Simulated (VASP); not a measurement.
# RbMnBr3 (P6_3/mmc) in VASP: a series of runs

RbMnBr3 is run at these levels: PBEsol+U; tasks: single point.

Program: VASP 6.6.1. These are calculated values, not measurements. Logs are shortened: lines on timing, memory, paths and dates and some standing lists are left out, and cuts for length are marked.

## Step 1: The cell of the first run

It takes space group P6_3/mmc (No. 194, hexagonal). Conventional cell: a = 7.560 Å, b = 7.560 Å, c = 6.350 Å, α = 90.00°, β = 90.00°, γ = 120.00°. Rb (site symmetry -6m2) has 12 Br at 3.78 to 3.87 Å and 6 Mn at 4.64 Å within 5.0 Å. Within 3.5 Å of Mn (site symmetry -3m) lie 6 Br at 2.68 Å and 2 Mn at 3.17 Å. Within 3.5 Å of Br (site symmetry mm2) lie 2 Mn at 2.68 Å.

## Step 2: Single point, PBEsol+U, collinear spin, antiferromagnetic start

File INCAR:

```
SYSTEM = RbMnBr3
PREC = Accurate ; ENCUT = 520
EDIFF = 1E-6 ; ISMEAR = 0
SIGMA = 0.05 ; LREAL = .FALSE.
LASPH = .TRUE. ; NELM = 150
ALGO = Normal ; ISIF = 2
LWAVE = .FALSE. ; LCHARG = .FALSE.
ISPIN = 2 ; MAGMOM = 0 0 4.54 -4.54 0 0 0 0 0 0
LORBIT = 11 ; LMAXMIX = 4
LDAU = .TRUE. ; LDAUTYPE = 2
LDAUL = -1 2 -1 ; LDAUU = 0 5 0
LDAUJ = 0 0 0 ; LDAUPRINT = 1
GGA = PS ; NBANDS = 58
```

File KPOINTS:

```
regular mesh
0
G
  3 3 3
  0 0 0
```

File POSCAR:

```
RbMnBr3
1.0
    7.5599990500      0.0000000000      0.0000000000
   -3.7799995300      6.5471512300      0.0000000000
    0.0000000000      0.0000000000      6.3499999500
Rb Mn Br
2 2 6
Direct
    0.3333333333      0.6666666667      0.7500000000
    0.6666666667      0.3333333333      0.2500000000
    0.0000000000      0.0000000000      0.0000000000
    0.0000000000      0.0000000000      0.5000000000
    0.1650000000      0.3300000000      0.2500000000
    0.8350000000      0.1650000000      0.7500000000
    0.6700000000      0.8350000000      0.2500000000
    0.8350000000      0.6700000000      0.7500000000
    0.1650000000      0.8350000000      0.2500000000
    0.3300000000      0.1650000000      0.7500000000
```

Potentials or basis: VASP PAW PBE potentials, release 64 (Rb_sv, Mn_pv, Br).

Run with:

```console
> cat potpaw_PBE.64/Rb_sv/POTCAR potpaw_PBE.64/Mn_pv/POTCAR potpaw_PBE.64/Br/POTCAR > POTCAR
> mpirun -np 1 vasp_std > vasp.out
```

OUTCAR:

```text
SYSTEM = RbMnBr3
   PREC = Accurate
   ENCUT = 520
   EDIFF = 1E-6
   ISMEAR = 0
   LREAL = .FALSE.
   LASPH = .TRUE.
   NELM = 150
   ISIF = 2
   ISPIN = 2
   LORBIT = 11
   GGA = PS

 ion  position               nearest neighbor table
   1  0.333  0.667  0.750-   6 3.78   6 3.78   8 3.78   8 3.78  10 3.78  10 3.78   7 3.87   7 3.87
                             5 3.87   5 3.87   9 3.87   9 3.87   2 5.40   2 5.40   2 5.40   2 5.40
   2  0.667  0.333  0.250-   9 3.78   9 3.78   5 3.78   5 3.78   7 3.78   7 3.78  10 3.87  10 3.87
                             8 3.87   8 3.87   6 3.87   6 3.87   1 5.40   1 5.40   1 5.40   1 5.40
   3  0.000  0.000  0.000-   7 2.68  10 2.68   8 2.68   5 2.68   9 2.68   6 2.68   4 3.17   4 3.17

   4  0.000  0.000  0.500-   7 2.68  10 2.68   8 2.68   5 2.68   9 2.68   6 2.68   3 3.17   3 3.17

   5  0.165  0.330  0.250-   3 2.68   4 2.68   2 3.78   2 3.78   1 3.87   1 3.87
   6  0.835  0.165  0.750-   3 2.68   4 2.68   1 3.78   1 3.78   2 3.87   2 3.87
   7  0.670  0.835  0.250-   3 2.68   4 2.68   2 3.78   2 3.78   1 3.87   1 3.87
   8  0.835  0.670  0.750-   3 2.68   4 2.68   1 3.78   1 3.78   2 3.87   2 3.87
   9  0.165  0.835  0.250-   3 2.68   4 2.68   2 3.78   2 3.78   1 3.87   1 3.87
  10  0.330  0.165  0.750-   3 2.68   4 2.68   1 3.78   1 3.78   2 3.87   2 3.87

  LATTYP: Found a hexagonal cell.
 ALAT       =     7.5599990500
 C/A-ratio  =     0.8399471889

  Lattice vectors:

 A1 = (   7.5599990500,   0.0000000000,   0.0000000000)
 A2 = (  -3.7799995300,   6.5471512300,   0.0000000000)
 A3 = (   0.0000000000,   0.0000000000,   6.3499999500)

Analysis of symmetry for initial positions (statically):
=====================================================================
 Subroutine PRICEL returns:
 Original cell was already a primitive cell.

 Routine SETGRP: Setting up the symmetry group for a
 hexagonal supercell.

 Subroutine GETGRP returns: Found 24 space group operations
 (whereof 12 operations were pure point group operations)
 out of a pool of 24 trial point group operations.

The static configuration has the point symmetry D_3d.
 The point group associated with its full space group is D_6h.

Analysis of symmetry for dynamics (positions and initial velocities):
=====================================================================
 Subroutine PRICEL returns:
 Original cell was already a primitive cell.

 Routine SETGRP: Setting up the symmetry group for a
 hexagonal supercell.

 Subroutine GETGRP returns: Found 24 space group operations
 (whereof 12 operations were pure point group operations)
 out of a pool of 24 trial point group operations.

The dynamic configuration has the point symmetry D_3d.
 The point group associated with its full space group is D_6h.

Analysis of structural, dynamic, and magnetic symmetry:
=====================================================================
 Subroutine PRICEL returns:
 Original cell was already a primitive cell.

 Routine SETGRP: Setting up the symmetry group for a
 hexagonal supercell.

 Subroutine GETGRP returns: Found 24 space group operations
 (whereof 12 operations were pure point group operations)
 out of a pool of 24 trial point group operations.

The overall configuration has the point symmetry D_3d.
 The point group associated with its full space group is D_6h.

 Subroutine INISYM returns: Found 24 space group operations
 (whereof 12 operations are pure point group operations),
 and found     1 'primitive' translations

----------------------------------------------------------------------------------------

                                     Primitive cell

  volume of cell :     314.3025

  direct lattice vectors                    reciprocal lattice vectors
     7.559999050  0.000000000  0.000000000     0.132275149  0.076369093  0.000000000
    -3.779999530  6.547151230  0.000000000     0.000000000  0.152738186  0.000000000
     0.000000000  0.000000000  6.349999950     0.000000000  0.000000000  0.157480316

  length of vectors
     7.559999050  7.559999053  6.349999950     0.152738186  0.152738186  0.157480316

  position of ions in fractional coordinates (direct lattice)
     0.333333333  0.666666667  0.750000000
     0.666666667  0.333333333  0.250000000
     0.000000000  0.000000000  0.000000000
     0.000000000  0.000000000  0.500000000
     0.165000000  0.330000000  0.250000000
     0.835000000  0.165000000  0.750000000
     0.670000000  0.835000000  0.250000000
     0.835000000  0.670000000  0.750000000
     0.165000000  0.835000000  0.250000000
     0.330000000  0.165000000  0.750000000

  ion indices of the primitive-cell ions
   primitive index   ion index
[... 133 lines left out ...]
  o =  0.0683  v =  0.0000  0.0000  0.0000  0.0000  0.0000  0.3849  0.5969  0.0000 -0.5835 -0.3937      0.0000  0.0000  0.0000  0.0000  0.0000  0.0000  0.0000  0.0000  0.0000  0.0000
  o =  0.9319  v = -0.0000 -0.0000  1.0000 -0.0000 -0.0000  0.0000  0.0000  0.0000  0.0000  0.0000      0.0000  0.0000  0.0000  0.0000  0.0000  0.0000  0.0000  0.0000  0.0000  0.0000
  o =  0.9389  v = -0.5852 -0.4017 -0.0000 -0.4110 -0.5720  0.0000  0.0000  0.0000  0.0000  0.0000      0.0000  0.0000  0.0000  0.0000  0.0000  0.0000  0.0000  0.0000  0.0000  0.0000
  o =  0.9389  v = -0.5720  0.4110 -0.0000 -0.4017  0.5852  0.0000  0.0000  0.0000  0.0000  0.0000      0.0000  0.0000  0.0000  0.0000  0.0000  0.0000  0.0000  0.0000  0.0000  0.0000
  o =  0.9623  v = -0.4110  0.5720 -0.0000  0.5852 -0.4017  0.0000  0.0000  0.0000  0.0000  0.0000      0.0000  0.0000  0.0000  0.0000  0.0000  0.0000  0.0000  0.0000  0.0000  0.0000
  o =  0.9623  v =  0.4017  0.5852  0.0000 -0.5720 -0.4110  0.0000  0.0000  0.0000  0.0000  0.0000      0.0000  0.0000  0.0000  0.0000  0.0000  0.0000  0.0000  0.0000  0.0000  0.0000

atom =   4  type =  2  l = 2

 onsite density matrix

spin component  1

  0.0299  0.0000  0.0000  0.0253 -0.0000
  0.0000  0.0516  0.0000 -0.0000  0.0253
  0.0000  0.0000  0.0160  0.0000  0.0000
  0.0253 -0.0000  0.0000  0.0516 -0.0000
 -0.0000  0.0253  0.0000 -0.0000  0.0299

spin component  2

  0.9466  0.0000  0.0000  0.0110 -0.0000
  0.0000  0.9545  0.0000 -0.0000  0.0110
  0.0000  0.0000  0.9319  0.0000  0.0000
  0.0110 -0.0000  0.0000  0.9545 -0.0000
 -0.0000  0.0110  0.0000 -0.0000  0.9466

 occupancies and eigenvectors

  o =  0.0133  v = -0.5969  0.3849  0.0000  0.3938 -0.5835  0.0000  0.0000  0.0000  0.0000  0.0000      0.0000  0.0000  0.0000  0.0000  0.0000  0.0000  0.0000  0.0000  0.0000  0.0000
  o =  0.0133  v =  0.5835  0.3938 -0.0000 -0.3849 -0.5969  0.0000  0.0000  0.0000  0.0000  0.0000      0.0000  0.0000  0.0000  0.0000  0.0000  0.0000  0.0000  0.0000  0.0000  0.0000
  o =  0.0160  v =  0.0000 -0.0000  1.0000 -0.0000  0.0000  0.0000  0.0000  0.0000  0.0000  0.0000      0.0000  0.0000  0.0000  0.0000  0.0000  0.0000  0.0000  0.0000  0.0000  0.0000
  o =  0.0683  v = -0.3937 -0.5835 -0.0000 -0.5969 -0.3849  0.0000  0.0000  0.0000  0.0000  0.0000      0.0000  0.0000  0.0000  0.0000  0.0000  0.0000  0.0000  0.0000  0.0000  0.0000
  o =  0.0683  v =  0.3849 -0.5969  0.0000  0.5835 -0.3937  0.0000  0.0000  0.0000  0.0000  0.0000      0.0000  0.0000  0.0000  0.0000  0.0000  0.0000  0.0000  0.0000  0.0000  0.0000
  o =  0.9319  v =  0.0000  0.0000  0.0000  0.0000  0.0000 -0.0000  0.0000  1.0000  0.0000 -0.0000      0.0000  0.0000  0.0000  0.0000  0.0000  0.0000  0.0000  0.0000  0.0000  0.0000
  o =  0.9389  v =  0.0000  0.0000  0.0000  0.0000  0.0000 -0.5852  0.4017 -0.0000  0.4110 -0.5720      0.0000  0.0000  0.0000  0.0000  0.0000  0.0000  0.0000  0.0000  0.0000  0.0000
  o =  0.9389  v =  0.0000  0.0000  0.0000  0.0000  0.0000 -0.5720 -0.4110 -0.0000  0.4017  0.5852      0.0000  0.0000  0.0000  0.0000  0.0000  0.0000  0.0000  0.0000  0.0000  0.0000
  o =  0.9623  v =  0.0000  0.0000  0.0000  0.0000  0.0000 -0.4110 -0.5720 -0.0000 -0.5852 -0.4017      0.0000  0.0000  0.0000  0.0000  0.0000  0.0000  0.0000  0.0000  0.0000  0.0000
  o =  0.9623  v =  0.0000  0.0000  0.0000  0.0000  0.0000  0.4017 -0.5852  0.0000  0.5720 -0.4110      0.0000  0.0000  0.0000  0.0000  0.0000  0.0000  0.0000  0.0000  0.0000  0.0000

 number of electron      86.0000011 magnetization      -0.0000000

 Free energy of the ion-electron system (eV)
  ---------------------------------------------------
  ext. energy  EPLUGINS =         0.00000000
  ---------------------------------------------------
  free energy    TOTEN  =       -41.50982664 eV

  energy without entropy =      -41.50982664  energy(sigma->0) =      -41.50982664

 E-fermi :   0.4488     XC(G=0):  -8.3400

 val. band max:        0.1795325424   @ k =   0.3333   0.0000   0.3333
 cond. band min:       3.7392141126   @ k =   0.0000   0.0000   0.0000
 fundamental gap:      3.5596815702
 Fermi energy:         0.4488354101

 spin component 1

 k-point     1 :       0.0000    0.0000    0.0000
  band No.  band energies     occupation
      1     -48.9928      1.00000
      2     -48.9669      1.00000
      3     -48.9669      1.00000
      4     -44.1297      1.00000
      5     -44.0889      1.00000
      6     -44.0889      1.00000
[... 337 lines left out ...]
     54       7.0815      0.00000
     55       7.2802      0.00000
 Fermi energy:         0.4488354101

 spin component 2

 k-point     1 :       0.0000    0.0000    0.0000
  band No.  band energies     occupation
      1     -48.9928      1.00000
      2     -48.9669      1.00000
      3     -48.9669      1.00000
      4     -44.1297      1.00000
      5     -44.0889      1.00000
      6     -44.0889      1.00000
[... 337 lines left out ...]
     54       7.0815      0.00000
     55       7.2802      0.00000
 [bands above 55 left out]

------------------------ aborting loop because EDIFF is reached ----------------------------------------

  FORCE on cell =-STRESS in cart. coord.  units (eV):
  Direction    XX          YY          ZZ          XY          YZ          ZX
  --------------------------------------------------------------------------------------
  -------------------------------------------------------------------------------------
  Total       -0.8746762     -0.8746762      0.8450338      0.0000000      0.0000000      0.0000000
  in kB       -4.4587188     -4.4587188      4.3076144      0.0000000      0.0000000      0.0000000
  external PRESSURE =      -1.5366077 kB  Pullay stress =       0.0000000 kB

 VOLUME and BASIS-vectors are now :
 -----------------------------------------------------------------------------
  energy-cutoff  :      520.00
  volume of cell :      314.30
      direct lattice vectors                 reciprocal lattice vectors
     7.559999050  0.000000000  0.000000000     0.132275149  0.076369093  0.000000000
    -3.779999530  6.547151230  0.000000000     0.000000000  0.152738186  0.000000000
     0.000000000  0.000000000  6.349999950     0.000000000  0.000000000  0.157480316

 POSITION                                       TOTAL-FORCE (eV/Angst)
 -----------------------------------------------------------------------------------
     -0.00000      4.36477      4.76250        -0.000000      0.000000      0.000000
      3.78000      2.18238      1.58750        -0.000000     -0.000000     -0.000000
      0.00000      0.00000      0.00000        -0.000000      0.000000     -0.000000
      0.00000      0.00000      3.17500        -0.000000      0.000000     -0.000000
     -0.00000      2.16056      1.58750         0.000000     -0.002295      0.000000
      5.68890      1.08028      4.76250         0.001987     -0.001147     -0.000000
      1.90890      5.46687      1.58750         0.001987      0.001147     -0.000000
      3.78000      4.38659      4.76250        -0.000000      0.002295     -0.000000
     -1.90890      5.46687      1.58750        -0.001987      0.001147      0.000000
      1.87110      1.08028      4.76250        -0.001987     -0.001147     -0.000000
 -----------------------------------------------------------------------------------
    total drift:                               -0.000000      0.000000     -0.000000

  FREE ENERGIE OF THE ION-ELECTRON SYSTEM (eV)
  ---------------------------------------------------
  free  energy   TOTEN  =       -41.5098266423 eV

  energy  without entropy=      -41.5098266423  energy(sigma->0) =      -41.50982664

 total charge

# of ion       s       p       d       tot
------------------------------------------
    1        1.932   5.352   0.012   7.296
    2        1.932   5.352   0.012   7.296
    3        0.211   6.165   4.896  11.272
    4        0.211   6.165   4.896  11.272
    5        1.601   3.259   0.011   4.871
    6        1.601   3.259   0.011   4.871
    7        1.601   3.259   0.011   4.871
    8        1.601   3.259   0.011   4.871
    9        1.601   3.259   0.011   4.871
   10        1.601   3.259   0.011   4.871
--------------------------------------------------
tot         13.891  42.584   9.884  66.359

 magnetization (x)

# of ion       s       p       d       tot
------------------------------------------
    1        0.000   0.000   0.000   0.000
    2        0.000   0.000   0.000   0.000
    3        0.032   0.029   4.544   4.605
    4       -0.032  -0.029  -4.544  -4.605
    5        0.000   0.000   0.000   0.000
    6        0.000   0.000   0.000   0.000
    7        0.000   0.000   0.000   0.000
    8        0.000   0.000   0.000   0.000
    9        0.000   0.000   0.000   0.000
   10        0.000   0.000   0.000   0.000
--------------------------------------------------
tot          0.000   0.000   0.000   0.000
```

Wall time 12 min (1 thread of Intel Xeon 8259CL, shared host); peak memory 0.6 GiB.

Results:

* Free energy: -41.5098 eV
* Pressure: -0.2 GPa
* Band gap on the k mesh: 3.56 eV (least direct gap 3.57 eV)
* Net moment: 0.00 μB per cell
* Site moments: Rb +0.00; Mn +4.61, -4.61; Br +0.00 μB
* Valence electrons inside the program's atomic spheres: Rb 7.30; Mn 11.27; Br 4.87

Forces on the atoms (eV/Å):
```
Rb   0.000  0.000  0.000
Rb   0.000  0.000  0.000
Mn   0.000  0.000  0.000
Mn   0.000  0.000  0.000
Br   0.000 -0.002  0.000
Br   0.002 -0.001  0.000
Br   0.002  0.001  0.000
Br   0.000  0.002  0.000
Br  -0.002  0.001  0.000
Br  -0.002 -0.001  0.000
```

Eigenvalues of the final occupation matrices:
```csv
site,spin,trace,eigenvalues
site 3 d,1,4.73,0.93 0.94 0.94 0.96 0.96
site 3 d,2,0.18,0.01 0.01 0.02 0.07 0.07
site 4 d,1,0.18,0.01 0.01 0.02 0.07 0.07
site 4 d,2,4.73,0.93 0.94 0.94 0.96 0.96
```

Caveat: the PAW data sets were made with another functional, which shifts forces and pressure a little; an odd mesh through Γ misses points on the zone boundary, where band edges can lie.

(Continued in part 2 of 2.)
